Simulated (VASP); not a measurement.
# Band-edge properties of BeSe (F-43m), part 5 of 6

Aim: the gap of BeSe, the masses at its band edges and their response to strain. The start is a cell from a database of measured crystal structures.

VASP 6.6.1, plane waves and PAW; the level of theory is named at each step.

So far, least gap on mesh and path (eV): step 3 (bands on a dense mesh, LDA) 2.38; step 5 (bands with spin-orbit coupling, LDA, spin-orbit coupling) 2.23; step 8 (bands on the mesh of the strain series, LDA) 2.38; step 10 (bands of the strained cell, strain hydrostatic -0.5 %, LDA) 2.34.

The database entry behind the starting cell differs from later determinations by our own check (about 1.3 % short), so it need not match the best structure at ambient conditions.

### 11. Strained cell, atoms relaxed, strain hydrostatic 0.5 %

Level of this step: LDA; plane waves and PAW (Be, Se) (VASP).

Contents of INCAR:

```
SYSTEM = BeSe
PREC = Accurate
ENCUT = 400
EDIFF = 1E-06
NELM = 100
ISMEAR = 0
SIGMA = 0.02
LREAL = .FALSE.
ALGO = Normal
GGA = CA
NBANDS = 10
LORBIT = 11
LWAVE = .FALSE.
LCHARG = .FALSE.
KPAR = 4
IBRION = 2
NSW = 30
ISIF = 2
EDIFFG = -0.003
```

Contents of POSCAR:

```
BeSe
1.0
    0.0000000000      2.5476750000      2.5476750000
    2.5476750000      0.0000000000      2.5476750000
    2.5476750000      2.5476750000      0.0000000000
Be Se
1 1
Direct
    0.0000000000      0.0000000000      0.0000000000
    0.2500000000      0.2500000000      0.2500000000
```

Contents of KPOINTS:

```
Automatic mesh
0
Gamma
10 10 10
0 0 0
```

Potentials, in the order of the species: Be and Se (LDA family, release 64).

Command:

```sh
mpirun -np 4 vasp_std
```

Output:

```text
[... set-up lines as in an earlier step ...]
 entering main loop
       N       E                     dE             d eps       ncg     rms          rms(c)
DAV:   1     0.158560358015E+02    0.15856E+02   -0.33064E+03   940   0.551E+02
DAV:   2    -0.932094244135E+01   -0.25177E+02   -0.24388E+02  1282   0.963E+01
DAV:   3    -0.102065781300E+02   -0.88564E+00   -0.88386E+00  1150   0.197E+01
DAV:   4    -0.102098092726E+02   -0.32311E-02   -0.32310E-02  1148   0.135E+00
[...]
DAV:   8    -0.100093883853E+02   -0.14361E-03   -0.27937E-03  1066   0.340E-01    0.220E-02
DAV:   9    -0.100093906568E+02   -0.22716E-05   -0.30478E-05  1198   0.377E-02    0.188E-02
DAV:  10    -0.100093915644E+02   -0.90759E-06   -0.38362E-06  1116   0.948E-03
   1 F= -.10009392E+02 E0= -.10009392E+02  d E =-.100094E+02
[...]
reached required accuracy - stopping structural energy minimisation
```

It took 3 s on 4 MPI ranks of Intel Xeon 6975P-C (Granite Rapids), shared host; peak memory 0.46 GiB.

OUTCAR, selected parts (step 11):

```text
  Total       -0.0878530     -0.0878530     -0.0878530     -0.0000000      0.0000000     -0.0000000
  in kB       -4.2560351     -4.2560351     -4.2560351     -0.0000000      0.0000000     -0.0000000
  external PRESSURE =      -4.2560351 kB  Pullay stress =       0.0000000 kB

 POSITION                                       TOTAL-FORCE (eV/Angst)
 -----------------------------------------------------------------------------------
      0.00000      0.00000      0.00000         0.000000      0.000000      0.000000
      1.27384      1.27384      1.27384        -0.000000     -0.000000     -0.000000
 -----------------------------------------------------------------------------------
    total drift:                               -0.000000     -0.000000     -0.000000

  FREE ENERGIE OF THE ION-ELECTRON SYSTEM (eV)
  ---------------------------------------------------
  free  energy   TOTEN  =       -10.0093915644 eV

  energy  without entropy=      -10.0093915644  energy(sigma->0) =      -10.00939156

[... 2 parts as in an earlier step ...]

[... 2 further parts left out ...]
[key lines of the parts left out:]
E-fermi :   3.7223
```

The forces vanish from the start, and no atom moves.

### 12. Bands of the strained cell, strain hydrostatic 0.5 %

Changes to INCAR since step 11:

```diff
@@ -10,3 +10,3 @@
 GGA = CA
-NBANDS = 10
+NBANDS = 16
 LORBIT = 11
@@ -15,5 +15,2 @@
 KPAR = 4
-IBRION = 2
-NSW = 30
 ISIF = 2
-EDIFFG = -0.003
```

POSCAR is that of step 11.

KPOINTS is that of step 11.

Contents of KPOINTS_OPT:

```
Line mode
16
Line-mode
Reciprocal
  0.00000000   0.00000000   0.00000000 GAMMA
  0.50000000   0.00000000   0.50000000 X

  0.50000000   0.00000000   0.50000000 X
  0.50000000   0.25000000   0.75000000 W

  0.50000000   0.25000000   0.75000000 W
  0.37500000   0.37500000   0.75000000 K

  0.37500000   0.37500000   0.75000000 K
  0.00000000   0.00000000   0.00000000 GAMMA

  0.00000000   0.00000000   0.00000000 GAMMA
  0.50000000   0.50000000   0.50000000 L

  0.50000000   0.50000000   0.50000000 L
  0.62500000   0.25000000   0.62500000 U

  0.62500000   0.25000000   0.62500000 U
  0.50000000   0.25000000   0.75000000 W

  0.50000000   0.25000000   0.75000000 W
  0.50000000   0.50000000   0.50000000 L

  0.50000000   0.50000000   0.50000000 L
  0.37500000   0.37500000   0.75000000 K

  0.62500000   0.25000000   0.62500000 U
  0.50000000   0.00000000   0.50000000 X
```

Command:

```sh
mpirun -np 4 vasp_std
```

Output:

```text
[... set-up lines as in an earlier step ...]
 entering main loop
       N       E                     dE             d eps       ncg     rms          rms(c)
DAV:   1     0.157659365751E+02    0.15766E+02   -0.31739E+03  1504   0.352E+02
DAV:   2    -0.932766341841E+01   -0.25094E+02   -0.24190E+02  2040   0.779E+01
DAV:   3    -0.102073353341E+02   -0.87967E+00   -0.87895E+00  1800   0.137E+01
DAV:   4    -0.102098120178E+02   -0.24767E-02   -0.24767E-02  2000   0.830E-01
[...]
DAV:   8    -0.100093886487E+02   -0.20763E-03   -0.33473E-03  1720   0.257E-01    0.332E-02
DAV:   9    -0.100093915602E+02   -0.29114E-05   -0.26520E-05  2064   0.268E-02    0.227E-02
DAV:  10    -0.100093914401E+02    0.12004E-06   -0.51366E-06  1768   0.727E-03
   1 F= -.10009391E+02 E0= -.10009391E+02  d E =-.283538E-20
 Start KPOINTS_OPT (optional k-point list driver)
k-point batch [1-47\160]
       N       E                     dE             ncg
DAV:   1     0.439984121440E+03   -0.10942E+05     1504
DAV:   2    -0.681975332508E+03   -0.11220E+04     2056
DAV:   3    -0.721017578358E+03   -0.39042E+02     1816
DAV:   4    -0.721126425996E+03   -0.10885E+00     2048
DAV:   5    -0.721126728748E+03   -0.30275E-03     1848
DAV:   6    -0.721126730217E+03   -0.14690E-05     1808
DAV:   7    -0.721126730253E+03   -0.35704E-07     1464
[...]
k-point batch [142-160\160]
       N       E                     dE             ncg
DAV:   1     0.757037414786E+04   -0.50375E+04      608
DAV:   2     0.708683514121E+04   -0.48354E+03      848
DAV:   3     0.707228396153E+04   -0.14551E+02      856
DAV:   4     0.707224278998E+04   -0.41172E-01      688
DAV:   5     0.707224266159E+04   -0.12839E-03      848
DAV:   6     0.707224266092E+04   -0.67499E-06      680
```

It took 7 s on 4 MPI ranks; peak memory 0.52 GiB; 20 s of CPU time.

From OUTCAR (step 12):

```text
  Total       -0.0895147     -0.0895147     -0.0895147     -0.0000000      0.0000000     -0.0000000
  in kB       -4.3365357     -4.3365357     -4.3365357     -0.0000000      0.0000000     -0.0000000
  external PRESSURE =      -4.3365357 kB  Pullay stress =       0.0000000 kB

 POSITION                                       TOTAL-FORCE (eV/Angst)
 -----------------------------------------------------------------------------------
      0.00000      0.00000      0.00000        -0.000000     -0.000000     -0.000000
      1.27384      1.27384      1.27384         0.000000      0.000000      0.000000
 -----------------------------------------------------------------------------------
    total drift:                               -0.000000     -0.000000     -0.000000

  FREE ENERGIE OF THE ION-ELECTRON SYSTEM (eV)
  ---------------------------------------------------
  free  energy   TOTEN  =       -10.0093914401 eV

  energy  without entropy=      -10.0093914401  energy(sigma->0) =      -10.00939144

[... 2 parts as in an earlier step ...]

[... 1 further part left out ...]
[key lines of the parts left out:]
E-fermi :   3.7190
```

Electronic bands along the path, in eV, zero at the valence-band top; v1 is the highest filled band, c1 the lowest empty one:

```csv
point,v3,v2,v1,c1,c2,c3,c4
Γ,0.00,0.00,0.00,4.40,4.94,4.94,4.94
0.47 of the way,-2.76,-1.59,-1.59,3.75,5.94,7.72,7.72
X,-5.22,-2.77,-2.77,2.41,4.13,11.80,11.80
0.47 of the way,-5.01,-3.22,-3.12,3.51,5.05,10.24,10.74
W,-4.49,-4.00,-3.47,6.05,7.10,7.25,8.18
0.53 of the way,-4.68,-4.13,-2.80,4.45,6.88,8.52,9.38
K,-4.77,-4.22,-2.32,3.61,6.79,9.75,10.11
0.47 of the way,-3.97,-2.50,-0.75,5.31,6.29,6.70,7.88
Γ,0.00,0.00,0.00,4.40,4.94,4.94,4.94
0.47 of the way,-3.25,-0.60,-0.60,4.48,5.80,5.80,8.13
L,-5.91,-1.12,-1.12,4.36,5.90,5.90,9.85
0.47 of the way,-5.57,-2.57,-1.59,4.63,6.65,7.12,9.75
U,-4.77,-4.22,-2.32,3.61,6.79,9.75,10.11
0.53 of the way,-4.66,-4.11,-2.92,4.68,6.91,8.30,9.19
W,-4.49,-4.00,-3.47,6.05,7.10,7.25,8.18
0.47 of the way,-5.33,-3.11,-2.07,5.41,5.77,8.64,9.60
L,-5.91,-1.12,-1.12,4.36,5.90,5.90,9.85
0.53 of the way,-5.47,-2.88,-1.69,4.49,7.06,7.45,9.45
K,-4.77,-4.22,-2.32,3.61,6.79,9.75,10.11
jump to U,-4.77,-4.22,-2.32,3.61,6.79,9.75,10.11
0.53 of the way,-5.11,-3.27,-2.67,2.87,4.68,11.21,11.30
X,-5.22,-2.77,-2.77,2.41,4.13,11.80,11.80
```

Of the projections kept (Be, Se), the largest for each band there; the rest of the weight can lie on other orbitals:

```csv
point,v3,v2,v1,c1,c2,c3,c4
Γ,Se 0.89,Se 0.89,Se 0.89,Se 0.62,Be 0.72,Be 0.72,Be 0.72
X,Se 0.65,Se 0.74,Se 0.74,Be 0.52,Be 0.60,Be 0.59,Be 0.59
W,Se 0.60,Se 0.78,Se 0.70,Se 0.94,Be 0.72,Be 0.63,Se 0.56
K,Se 0.63,Se 0.73,Se 0.75,Be 0.53,Se 0.53,Be 0.54,Be 0.61
Γ,Se 0.89,Se 0.89,Se 0.89,Se 0.62,Be 0.72,Be 0.72,Be 0.72
L,Se 0.65,Se 0.80,Se 0.80,Be 0.57,Be 0.57,Be 0.57,Se 0.54
```

The electronic bands as a text plot (rows in eV, shown from -5.9 to 4.9 only):

```
    4.7 |      +   +   +   +    + ++++     ++          + +++   +
    4.3 |+++    +++ +     +      ++   +++++  +  +       +   +   +
    3.8 |   +           ++                    ++             +
    3.4 |    ++    +                                          +
    2.9 |      +                                               +
    2.4 |       +++                                             +
    2.0 |
    1.5 |
    1.1 |
    0.6 |
    0.2 |                        **
   -0.3 |**                   **** ***
   -0.7 | **                 *  *     **
   -1.2 |  **               *  **       ****           ****
   -1.6 |                  *  *     *      **         ** * *
   -2.1 |   ***          **                  **      **   * **
   -2.5 |      **       *    * *     *      *  **   *         **
   -3.0 |        ***   *      *                    * *     *    *
   -3.4 |    *      ***    **                *   ** *          *
   -3.9 |     *      **      *        *          ***        * *
   -4.3 |      *      *****                   *** *          *
   -4.8 |           ** ******          *      **** *         **
   -5.2 |       ****                         *      *       *  **
   -5.7 |                               *****        *******
         Γ       X    W  K        Γ      L     U  W     L   K|U X
```

On this path the gap is indirect, 2.41 eV, with the valence top at Γ and the conduction bottom at X. The least direct gap is 4.40 eV.

### 13. Strained cell, atoms relaxed, strain along x -0.5 %

Changes to INCAR since step 12:

```diff
@@ -10,3 +10,3 @@
 GGA = CA
-NBANDS = 16
+NBANDS = 10
 LORBIT = 11
@@ -15,2 +15,5 @@
 KPAR = 4
+IBRION = 2
+NSW = 30
 ISIF = 2
+EDIFFG = -0.003
```

Contents of POSCAR:

```
BeSe
1.0
    0.0000000000      2.5350000000      2.5350000000
    2.5223250000      0.0000000000      2.5350000000
    2.5223250000      2.5350000000      0.0000000000
Be Se
1 1
Direct
    0.0000000000      0.0000000000      0.0000000000
    0.2500000000      0.2500000000      0.2500000000
```

KPOINTS is that of step 12.

Command:

```sh
mpirun -np 4 vasp_std
```

Output:

```text
[... set-up lines as in an earlier step ...]
 entering main loop
       N       E                     dE             d eps       ncg     rms          rms(c)
DAV:   1     0.163209273045E+02    0.16321E+02   -0.32291E+03  2048   0.551E+02
DAV:   2    -0.936329296866E+01   -0.25684E+02   -0.24860E+02  2818   0.973E+01
DAV:   3    -0.102190833278E+02   -0.85579E+00   -0.85494E+00  2472   0.195E+01
DAV:   4    -0.102222123676E+02   -0.31290E-02   -0.31289E-02  2528   0.134E+00
[...]
DAV:   9    -0.100073135918E+02   -0.82621E-06   -0.19713E-05  2606   0.329E-02    0.188E-02
DAV:  10    -0.100073147511E+02   -0.11594E-05   -0.28506E-06  2338   0.891E-03    0.319E-03
DAV:  11    -0.100073147631E+02   -0.12014E-07   -0.51663E-07  1358   0.346E-03
   1 F= -.10007315E+02 E0= -.10007315E+02  d E =-.100073E+02
[...]
reached required accuracy - stopping structural energy minimisation
```

Wall time 3.8 s (4 MPI ranks); peak memory 0.53 GiB.

Parts of OUTCAR (step 13):

```text
  Total        0.3177613      0.2353122      0.2353122      0.0000000      0.0000000      0.0000000
  in kB       15.7045206     11.6296875     11.6296875      0.0000000      0.0000000      0.0000000
  external PRESSURE =      12.9879652 kB  Pullay stress =       0.0000000 kB

 POSITION                                       TOTAL-FORCE (eV/Angst)
 -----------------------------------------------------------------------------------
      0.00000      0.00000      0.00000         0.000000      0.000000      0.000000
      1.26116      1.26750      1.26750        -0.000000     -0.000000     -0.000000
 -----------------------------------------------------------------------------------
    total drift:                               -0.000000     -0.000000     -0.000000

  FREE ENERGIE OF THE ION-ELECTRON SYSTEM (eV)
  ---------------------------------------------------
  free  energy   TOTEN  =       -10.0073147631 eV

  energy  without entropy=      -10.0073147631  energy(sigma->0) =      -10.00731476

[... 1 part as in an earlier step ...]

[... 3 further parts left out ...]
[key lines of the parts left out:]
E-fermi :   3.9555
```

The run keeps the 8 symmetry operations of its start, so it cannot find a distortion of lower symmetry.

The forces vanish from the start, and no atom moves.

### 14. Bands of the strained cell, strain along x -0.5 %

Changes to INCAR since step 13:

```diff
@@ -10,3 +10,3 @@
 GGA = CA
-NBANDS = 10
+NBANDS = 16
 LORBIT = 11
@@ -15,5 +15,2 @@
 KPAR = 4
-IBRION = 2
-NSW = 30
 ISIF = 2
-EDIFFG = -0.003
```

POSCAR is that of step 13.

KPOINTS is that of step 13.

Contents of KPOINTS_OPT:

```
Line mode
16
Line-mode
Reciprocal
  0.00000000   0.00000000   0.00000000 GAMMA
  0.50000000   0.00000000   0.50000000 X

  0.50000000   0.00000000   0.50000000 X
  0.75251888   0.25251888   0.50000000 Y

  0.75251888   0.25251888   0.50000000 Y
  0.75251888   0.37625944   0.37625944 S

  0.75251888   0.37625944   0.37625944 S
  0.00000000   0.00000000   0.00000000 GAMMA

  0.00000000   0.00000000   0.00000000 GAMMA
  0.00000000  -0.50000000  -0.50000000 Z

  0.00000000  -0.50000000  -0.50000000 Z
  0.24748112  -0.37625944  -0.37625944 S1

  0.24748112  -0.37625944  -0.37625944 S1
  0.50000000   0.00000000   0.00000000 N

  0.50000000   0.00000000   0.00000000 N
  0.50000000  -0.25000000   0.25000000 P

  0.50000000  -0.25000000   0.25000000 P
  0.24748112  -0.50000000  -0.25251888 Y1

  0.24748112  -0.50000000  -0.25251888 Y1
  0.00000000  -0.50000000  -0.50000000 Z

  0.50000000   0.00000000   0.50000000 X
  0.50000000  -0.25000000   0.25000000 P
```

Command:

```sh
mpirun -np 4 vasp_std
```

Output:

```text
[... set-up lines as in an earlier step ...]
 entering main loop
       N       E                     dE             d eps       ncg     rms          rms(c)
DAV:   1     0.156366001981E+02    0.15637E+02   -0.30377E+03  3280   0.346E+02
DAV:   2    -0.937934482969E+01   -0.25016E+02   -0.23948E+02  4392   0.793E+01
DAV:   3    -0.102200055167E+02   -0.84066E+00   -0.83987E+00  4000   0.135E+01
DAV:   4    -0.102222146318E+02   -0.22091E-02   -0.22091E-02  4184   0.801E-01
[...]
DAV:   8    -0.100073136982E+02   -0.22571E-03   -0.35298E-03  3616   0.267E-01    0.253E-02
DAV:   9    -0.100073142370E+02   -0.53885E-06   -0.19137E-05  4592   0.232E-02    0.199E-02
DAV:  10    -0.100073148648E+02   -0.62773E-06   -0.38603E-06  3808   0.759E-03
   1 F= -.10007315E+02 E0= -.10007315E+02  d E =-.210318E-24
 Start KPOINTS_OPT (optional k-point list driver)
k-point batch [1-102\176]
       N       E                     dE             ncg
DAV:   1     0.127094130210E+04   -0.22065E+05     3264
DAV:   2    -0.124497314265E+04   -0.25159E+04     4392
DAV:   3    -0.132903509634E+04   -0.84062E+02     3992
DAV:   4    -0.132924295554E+04   -0.20786E+00     4256
DAV:   5    -0.132924348761E+04   -0.53207E-03     4032
DAV:   6    -0.132924348994E+04   -0.23300E-05     3736
DAV:   7    -0.132924349001E+04   -0.71495E-07     3344
k-point batch [103-176\176]
       N       E                     dE             ncg
DAV:   1     0.856982216984E+04   -0.20762E+05     2376
DAV:   2     0.679712995502E+04   -0.17727E+04     3176
DAV:   3     0.674250631309E+04   -0.54624E+02     3080
DAV:   4     0.674235984324E+04   -0.14647E+00     3048
DAV:   5     0.674235944830E+04   -0.39494E-03     3088
DAV:   6     0.674235944653E+04   -0.17738E-05     2584
DAV:   7     0.674235944646E+04   -0.70640E-07     2576
```

Run time: 8.6 s. Hardware: 4 MPI ranks; peak memory 0.64 GiB; 28 s of CPU time.

From OUTCAR (step 14):

```text
  Total        0.3114646      0.2290507      0.2290507      0.0000000      0.0000000     -0.0000000
  in kB       15.3933203     11.3202309     11.3202309      0.0000000      0.0000000     -0.0000000
  external PRESSURE =      12.6779273 kB  Pullay stress =       0.0000000 kB

  FREE ENERGIE OF THE ION-ELECTRON SYSTEM (eV)
  ---------------------------------------------------
  free  energy   TOTEN  =       -10.0073148648 eV

  energy  without entropy=      -10.0073148648  energy(sigma->0) =      -10.00731486

[... 2 parts as in an earlier step ...]

[... 2 further parts left out ...]
[key lines of the parts left out:]
E-fermi :   3.9518
```

The run ends at a pressure of 1.27 GPa.

### 15. Strained cell, atoms relaxed, strain along x 0.5 %

Changes to INCAR since step 14:

```diff
@@ -10,3 +10,3 @@
 GGA = CA
-NBANDS = 16
+NBANDS = 10
 LORBIT = 11
@@ -15,2 +15,5 @@
 KPAR = 4
+IBRION = 2
+NSW = 30
 ISIF = 2
+EDIFFG = -0.003
```

Contents of POSCAR:

```
BeSe
1.0
    0.0000000000      2.5350000000      2.5350000000
    2.5476750000      0.0000000000      2.5350000000
    2.5476750000      2.5350000000      0.0000000000
Be Se
1 1
Direct
    0.0000000000      0.0000000000      0.0000000000
    0.2500000000      0.2500000000      0.2500000000
```

KPOINTS is that of step 14.

Command:

```sh
mpirun -np 4 vasp_std
```

Output:

```text
[... set-up lines as in an earlier step ...]
 entering main loop
       N       E                     dE             d eps       ncg     rms          rms(c)
DAV:   1     0.160391218426E+02    0.16039E+02   -0.32636E+03  2048   0.550E+02
DAV:   2    -0.935450202349E+01   -0.25394E+02   -0.24267E+02  2862   0.963E+01
DAV:   3    -0.102134756641E+02   -0.85897E+00   -0.85773E+00  2450   0.194E+01
DAV:   4    -0.102166733789E+02   -0.31977E-02   -0.31975E-02  2512   0.136E+00
[...]
DAV:   9    -0.100091514036E+02   -0.12226E-05   -0.23686E-05  2574   0.346E-02    0.189E-02
DAV:  10    -0.100091524424E+02   -0.10388E-05   -0.34075E-06  2364   0.905E-03    0.288E-03
DAV:  11    -0.100091525550E+02   -0.11264E-06   -0.69064E-07  1382   0.394E-03
   1 F= -.10009153E+02 E0= -.10009153E+02  d E =-.100092E+02
[...]
reached required accuracy - stopping structural energy minimisation
```

It took 3.8 s on 4 MPI ranks; peak memory 0.5 GiB.

OUTCAR, selected parts (step 15):

```text
  Total        0.0314716      0.1153548      0.1153548      0.0000000      0.0000000     -0.0000000
  in kB        1.5399225      5.6443795      5.6443795      0.0000000      0.0000000     -0.0000000
  external PRESSURE =       4.2762272 kB  Pullay stress =       0.0000000 kB

 POSITION                                       TOTAL-FORCE (eV/Angst)
 -----------------------------------------------------------------------------------
      0.00000      0.00000      0.00000        -0.000000      0.000000      0.000000
      1.27384      1.26750      1.26750         0.000000     -0.000000     -0.000000
 -----------------------------------------------------------------------------------
    total drift:                               -0.000000     -0.000000     -0.000000

  FREE ENERGIE OF THE ION-ELECTRON SYSTEM (eV)
  ---------------------------------------------------
  free  energy   TOTEN  =       -10.0091525550 eV

  energy  without entropy=      -10.0091525550  energy(sigma->0) =      -10.00915256

[... 2 parts as in an earlier step ...]

[... 2 further parts left out ...]
[key lines of the parts left out:]
E-fermi :   3.8365
```

The forces vanish from the start, and no atom moves.

[end of part 5 of 6]

[Lines on the potential files, build, host, timing and source positions are cut from VASP's logs without a mark.]

[Logs are printed without paths, hosts, clocks, repeated set-up lines and the standing remarks that a program may print on its own settings, such as how far it seeks lower states.]

[Hosts, paths, dates, database ids (printed as entryN), source tags and the programs' standing remarks are cut or masked in the printed files.]

[In band tables of VASP the shares of atoms and orbitals are scaled to a sum of 1 inside the atoms' spheres.]

[Gaps and slopes under strain along one axis are those of the sampled path and mesh points; where strain splits equal valleys, another of them can be the edge.]
